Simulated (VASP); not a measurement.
# ScPd3 (Pm-3m) in VASP: single point with PBEsol

Aim: the single point of ScPd3 with PBEsol.

Program: VASP 6.6.1. These are calculated values, not measurements. Logs are shortened: lines on timing, memory, paths and dates and some standing lists are left out, and cuts for length are marked.

## 1. The cell of the first run

It takes space group Pm-3m (No. 221, cubic). Conventional cell: a = 3.982 Å, b = 3.982 Å, c = 3.982 Å, α = 90.00°, β = 90.00°, γ = 90.00°. Within 3.7 Å of Sc (site symmetry m-3m) lie 12 Pd at 2.82 Å. Pd (site symmetry 4/mmm) has 4 Sc at 2.82 Å and 8 Pd at 2.82 Å within 3.7 Å.

## 2. Single point, PBEsol

The input, INCAR:

```
PREC = Accurate
ENCUT = 500
EDIFF = 1E-6
ISMEAR = 0
SIGMA = 0.1
LREAL = F
LASPH = T
NELM = 120
ALGO = Normal
ISIF = 2
LWAVE = F
LCHARG = F
GGA = PS
NBANDS = 28
GGA_COMPAT = F
```

The input, KPOINTS:

```
regular mesh
0
Gamma
  10 10 10
```

The input, POSCAR:

```
ScPd3
1.0
    3.9820000000      0.0000000000      0.0000000000
    0.0000000000      3.9820000000      0.0000000000
    0.0000000000      0.0000000000      3.9820000000
Sc Pd
1 3
Direct
    0.0000000000      0.0000000000      0.0000000000
    0.0000000000      0.5000000000      0.5000000000
    0.5000000000      0.0000000000      0.5000000000
    0.5000000000      0.5000000000      0.0000000000
```

Potentials or basis: VASP PAW PBE potentials, release 64 (Sc_sv, Pd).

Launch:

```console
> cat potpaw_PBE.64/Sc_sv/POTCAR potpaw_PBE.64/Pd/POTCAR > POTCAR
> mpirun -np 1 vasp_std > vasp.out
```

OUTCAR:

```text
PREC = Accurate
   ENCUT = 500
   EDIFF = 1E-6
   ISMEAR = 0
   LREAL = F
   LASPH = T
   NELM = 120
   ISIF = 2
   GGA = PS

 ion  position               nearest neighbor table
   1  0.000  0.000  0.000-   2 2.82   3 2.82   4 2.82   2 2.82   3 2.82   2 2.82   4 2.82   2 2.82
                             3 2.82   4 2.82   3 2.82   4 2.82
   2  0.000  0.500  0.500-   1 2.82   3 2.82   4 2.82   1 2.82   4 2.82   1 2.82   3 2.82   1 2.82
                             3 2.82   4 2.82   4 2.82   3 2.82
   3  0.500  0.000  0.500-   1 2.82   2 2.82   4 2.82   1 2.82   4 2.82   2 2.82   4 2.82   4 2.82
                             1 2.82   2 2.82   1 2.82   2 2.82
   4  0.500  0.500  0.000-   1 2.82   2 2.82   3 2.82   2 2.82   3 2.82   1 2.82   3 2.82   3 2.82
                             1 2.82   2 2.82   2 2.82   1 2.82

  LATTYP: Found a simple cubic cell.
 ALAT       =     3.9820000000

  Lattice vectors:

 A1 = (   3.9820000000,   0.0000000000,   0.0000000000)
 A2 = (   0.0000000000,   3.9820000000,   0.0000000000)
 A3 = (   0.0000000000,   0.0000000000,   3.9820000000)

Analysis of symmetry for initial positions (statically):
=====================================================================
 Subroutine PRICEL returns:
 Original cell was already a primitive cell.

 Routine SETGRP: Setting up the symmetry group for a
 simple cubic supercell.

 Subroutine GETGRP returns: Found 48 space group operations
 (whereof 48 operations were pure point group operations)
 out of a pool of 48 trial point group operations.

The static configuration has the point symmetry O_h .

Analysis of symmetry for dynamics (positions and initial velocities):
=====================================================================
 Subroutine PRICEL returns:
 Original cell was already a primitive cell.

 Routine SETGRP: Setting up the symmetry group for a
 simple cubic supercell.

 Subroutine GETGRP returns: Found 48 space group operations
 (whereof 48 operations were pure point group operations)
 out of a pool of 48 trial point group operations.

The dynamic configuration has the point symmetry O_h .

 Subroutine INISYM returns: Found 48 space group operations
 (whereof 48 operations are pure point group operations),
 and found     1 'primitive' translations

----------------------------------------------------------------------------------------

                                     Primitive cell

  volume of cell :      63.1399

  direct lattice vectors                    reciprocal lattice vectors
     3.982000000  0.000000000  0.000000000     0.251130085  0.000000000  0.000000000
     0.000000000  3.982000000  0.000000000     0.000000000  0.251130085  0.000000000
     0.000000000  0.000000000  3.982000000     0.000000000  0.000000000  0.251130085

  length of vectors
     3.982000000  3.982000000  3.982000000     0.251130085  0.251130085  0.251130085

  position of ions in fractional coordinates (direct lattice)
     0.000000000  0.000000000  0.000000000
     0.000000000  0.500000000  0.500000000
     0.500000000  0.000000000  0.500000000
     0.500000000  0.500000000  0.000000000

  ion indices of the primitive-cell ions
   primitive index   ion index
                 1           1
                 2           2
                 3           3
                 4           4

----------------------------------------------------------------------------------------

 KPOINTS: regular mesh

Automatic generation of k-mesh.
 Grid dimensions read from file:
 generate k-points for:   10   10   10

 Generating k-lattice:

  Cartesian coordinates                     Fractional coordinates (reciprocal lattice)
     0.025113009  0.000000000  0.000000000     0.100000000  0.000000000  0.000000000
     0.000000000  0.025113009  0.000000000     0.000000000  0.100000000  0.000000000
     0.000000000  0.000000000  0.025113009     0.000000000  0.000000000  0.100000000

  Length of vectors
     0.025113009  0.025113009  0.025113009

  Shift w.r.t. Gamma in fractional coordinates (k-lattice)
     0.000000000  0.000000000  0.000000000

 Subroutine IBZKPT returns following result:
 ===========================================

 Found     56 irreducible k-points:

 Following reciprocal coordinates:
            Coordinates               Weight
  0.000000  0.000000  0.000000      1.000000
  0.100000  0.000000  0.000000      6.000000
  0.200000  0.000000  0.000000      6.000000
  0.300000  0.000000  0.000000      6.000000
  0.400000  0.000000  0.000000      6.000000
  0.500000  0.000000  0.000000      3.000000
[... 16 lines left out ...]
  0.200000  0.100000  0.100000     24.000000
  0.300000  0.100000  0.100000     24.000000
 [... further k-points ...]
   k-points           NKPTS =     56   k-points in BZ     NKDIM =     56   number of bands    NBANDS=     28
   number of dos      NEDOS =    301   number of ions     NIONS =      4
   total plane-waves  NPLWV =  27000
   dimension x,y,z NGX =    30 NGY =   30 NGZ =   30
   dimension x,y,z NGXF=    60 NGYF=   60 NGZF=   60
   ions per type =               1   3
   NGX,Y,Z   is equivalent  to a cutoff of  12.52, 12.52, 12.52 a.u.
   NGXF,Y,Z  is equivalent  to a cutoff of  25.05, 25.05, 25.05 a.u.
 SYSTEM =  unknown system
   PREC   = accura    normal or accurate (medium, high low for compatibility)
   ISTART =      0    job   : 0-new  1-cont  2-samecut
   ICHARG =      2    charge: 1-file 2-atom 10-const
   ISPIN  =      1    spin polarized calculation?
   LNONCOLLINEAR =      F non collinear calculations
   LSORBIT =      F    spin-orbit coupling
   LASPH  =      T    aspherical Exc in radial PAW
   ENCUT  =  500.0 eV  36.75 Ry    6.06 a.u.   7.26  7.26  7.26*2*pi/ulx,y,z
   NELM   =    120;   NELMIN=  2; NELMDL= -5     # of ELM steps
   EDIFF  = 0.1E-05   stopping-criterion for ELM
   LREAL  =      F    real-space projection
   EDIFFG = 0.1E-04   stopping-criterion for IOM
   NSW    =      0    number of steps for IOM
   IBRION =     -1    ionic relax: 0-MD 1-quasi-New 2-CG
   NFREE  =      0    steps in history (QN), initial steepest desc. (CG)
   ISIF   =      2    stress and relaxation
   ISYM   =      2    0-nonsym 1-usesym 2-fastsym
   POTIM  = 0.5000    time-step for ionic-motion
   TEBEG  =    0.0;   TEEND  =   0.0 temperature during run
   PSTRESS=    0.0 pullay stress
   NELECT =      41.0000    total number of electrons
   NUPDOWN=      -1.0000    fix difference up-down
   EMIN   =  10.00;   EMAX   =-10.00  energy-range for DOS
   EFERMI =   0.00;   METHOD = LEGACY
   ISMEAR =     0;   SIGMA  =   0.10  broadening in eV -4-tet -1-fermi 0-gaus
   EFERMI_NEDOS =   21; number of points for ismear=-14 and -15
   IALGO  =     38    algorithm
   IMIX   =      4    mixing-type and parameters
     AMIX     =   0.40;   BMIX     =  1.00
     AMIX_MAG =   1.60;   BMIX_MAG =  1.00
  volume/ion in A,a.u.               =      15.78       106.52
  Fermi-wavevector in a.u.,A,eV,Ry     =   1.417647  2.678965 27.343953  2.009724
  Thomas-Fermi vector in A             =   2.538856
   LORBIT       =      0    0 simple, 1 ext, 2 COOP (PROOUT), +10 PAW based schemes
   GGA     = PS    functional components
   LHFCALC =     F    Hartree Fock is set to
   AEXX    =    0.0000 exact exchange contribution
   IVDW    =     0    specifies the selected vdW correction
   LEPSILON=     F    determine dielectric tensor
   LRPA    =     F    only Hartree local field effects (RPA)
 non-spin polarized calculation
 Gauss-broadening in eV      SIGMA  =   0.10
  energy-cutoff  :      500.00
  volume of cell :       63.14
 maximum number of plane-waves:      1628
 NGX is ok and might be reduce to    30
   NGX = 15   NGY = 15   NGZ = 15

 number of electron      40.9999986 magnetization

 Free energy of the ion-electron system (eV)
  ---------------------------------------------------
  ext. energy  EPLUGINS =         0.00000000
  ---------------------------------------------------
  free energy    TOTEN  =       -27.90890078 eV

  energy without entropy =      -27.89645555  energy(sigma->0) =      -27.90267816

 E-fermi :   8.2918     XC(G=0): -12.7113

 val. band max:        8.2795012931   @ k =   0.1000   0.1000   0.1000
 cond. band min:       8.3047464671   @ k =   0.1000   0.1000   0.0000
 fundamental gap:      0.0252451741
 Fermi energy:         8.2918368193

 k-point     1 :       0.0000    0.0000    0.0000
  band No.  band energies     occupation
      1     -40.7467      2.00000
      2     -19.4664      2.00000
      3     -19.4664      2.00000
      4     -19.4664      2.00000
      5       1.5436      2.00000
      6       3.3604      2.00000
[... 20 lines left out ...]
     27      12.2187      0.00000
     28      12.2187      0.00000

 k-point     2 :       0.1000    0.0000    0.0000
  band No.  band energies     occupation
      1     -40.7464      2.00000
      2     -19.4706      2.00000
      3     -19.4669      2.00000
      4     -19.4669      2.00000
      5       1.6615      2.00000
      6       3.4248      2.00000
[... 20 lines left out ...]
     27      12.7143      0.00000
     28      12.7143      0.00000

 k-point     3 :       0.2000    0.0000    0.0000
  band No.  band energies     occupation
      1     -40.7458      2.00000
      2     -19.4813      2.00000
      3     -19.4681      2.00000
      4     -19.4681      2.00000
      5       2.0049      2.00000
      6       3.6038      2.00000
[... 20 lines left out ...]
     27      13.6566      0.00000
     28      13.6566      0.00000

 k-point     4 :       0.3000    0.0000    0.0000
  band No.  band energies     occupation
      1     -40.7450      2.00000
      2     -19.4946      2.00000
      3     -19.4696      2.00000
      4     -19.4696      2.00000
      5       2.5342      2.00000
      6       3.8265      2.00000
[... 578 lines left out ...]
     27      12.6799      0.00000
     28      13.1549      0.00000

 k-point    23 :       0.2000    0.1000    0.1000
  band No.  band energies     occupation
      1     -40.7454      2.00000
      2     -19.4821      2.00000
      3     -19.4724      2.00000
      4     -19.4709      2.00000
      5       2.2177      2.00000
      6       3.7166      2.00000
[... 20 lines left out ...]
     27      13.5238      0.00000
     28      13.7073      0.00000

 k-point    24 :       0.3000    0.1000    0.1000
  band No.  band energies     occupation
      1     -40.7446      2.00000
      2     -19.4941      2.00000
      3     -19.4739      2.00000
      4     -19.4719      2.00000
      5       2.7221      2.00000
      6       3.9530      2.00000
[... 20 lines left out ...]
     27      14.4679      0.00000
     28      14.5364      0.00000

 [... further k-points ...]
[... 5 lines left out ...]
  --------------------------------------------------------------------------------------
  -------------------------------------------------------------------------------------
  Total       -1.7762278     -1.7762278     -1.7762278     -0.0000000     -0.0000000      0.0000000
  in kB      -45.0718601    -45.0718601    -45.0718601     -0.0000000     -0.0000000      0.0000000
  external PRESSURE =     -45.0718601 kB  Pullay stress =       0.0000000 kB

 VOLUME and BASIS-vectors are now :
 -----------------------------------------------------------------------------
  energy-cutoff  :      500.00
  volume of cell :       63.14
      direct lattice vectors                 reciprocal lattice vectors
     3.982000000  0.000000000  0.000000000     0.251130085  0.000000000  0.000000000
     0.000000000  3.982000000  0.000000000     0.000000000  0.251130085  0.000000000
     0.000000000  0.000000000  3.982000000     0.000000000  0.000000000  0.251130085

 POSITION                                       TOTAL-FORCE (eV/Angst)
 -----------------------------------------------------------------------------------
      0.00000      0.00000      0.00000         0.000000      0.000000      0.000000
      0.00000      1.99100      1.99100         0.000000      0.000000      0.000000
      1.99100      0.00000      1.99100         0.000000      0.000000      0.000000
      1.99100      1.99100      0.00000         0.000000      0.000000      0.000000
 -----------------------------------------------------------------------------------
    total drift:                                0.000000      0.000000     -0.000000

  FREE ENERGIE OF THE ION-ELECTRON SYSTEM (eV)
  ---------------------------------------------------
  free  energy   TOTEN  =       -27.9089007841 eV

  energy  without entropy=      -27.8964555455  energy(sigma->0) =      -27.90267816
```

Run time: 61 s. Hardware: 1 thread of Intel Xeon (Emerald Rapids), shared host; peak memory 0.22 GiB.

Results:

```yaml
Free_energy: -27.9089 eV
Pressure: -4.5 GPa
Band_gap_on_the_k_mesh: zero (an odd number of electrons rules out a gap without spin polarisation)
```

Levels at points of the mesh, in eV from the Fermi level:
```tsv
k point	band 16	band 17	band 18	band 19	band 20	band 21	band 22	band 23	band 24	band 25
(0.00, 0.00, 0.00)	-0.94	-0.34	0.10	0.10	0.10	2.95	2.95	3.24	3.24	3.24
(0.50, 0.00, 0.00)	-1.65	-1.65	-1.55	-1.52	-0.79	0.10	1.74	1.74	2.33	2.82
(0.50, 0.50, 0.00)	-2.04	-1.89	-1.89	-1.49	-1.33	-0.75	2.03	2.03	2.21	2.21
(0.50, 0.50, 0.50)	-1.88	-0.24	-0.24	-0.24	0.84	1.04	1.04	1.04	2.47	2.47
```

Caveat: the cell stands under tension; the PAW data sets were made with another functional, which shifts forces and pressure a little.

The gap in the log of VASP goes by the Fermi energy; the results here count the filled bands.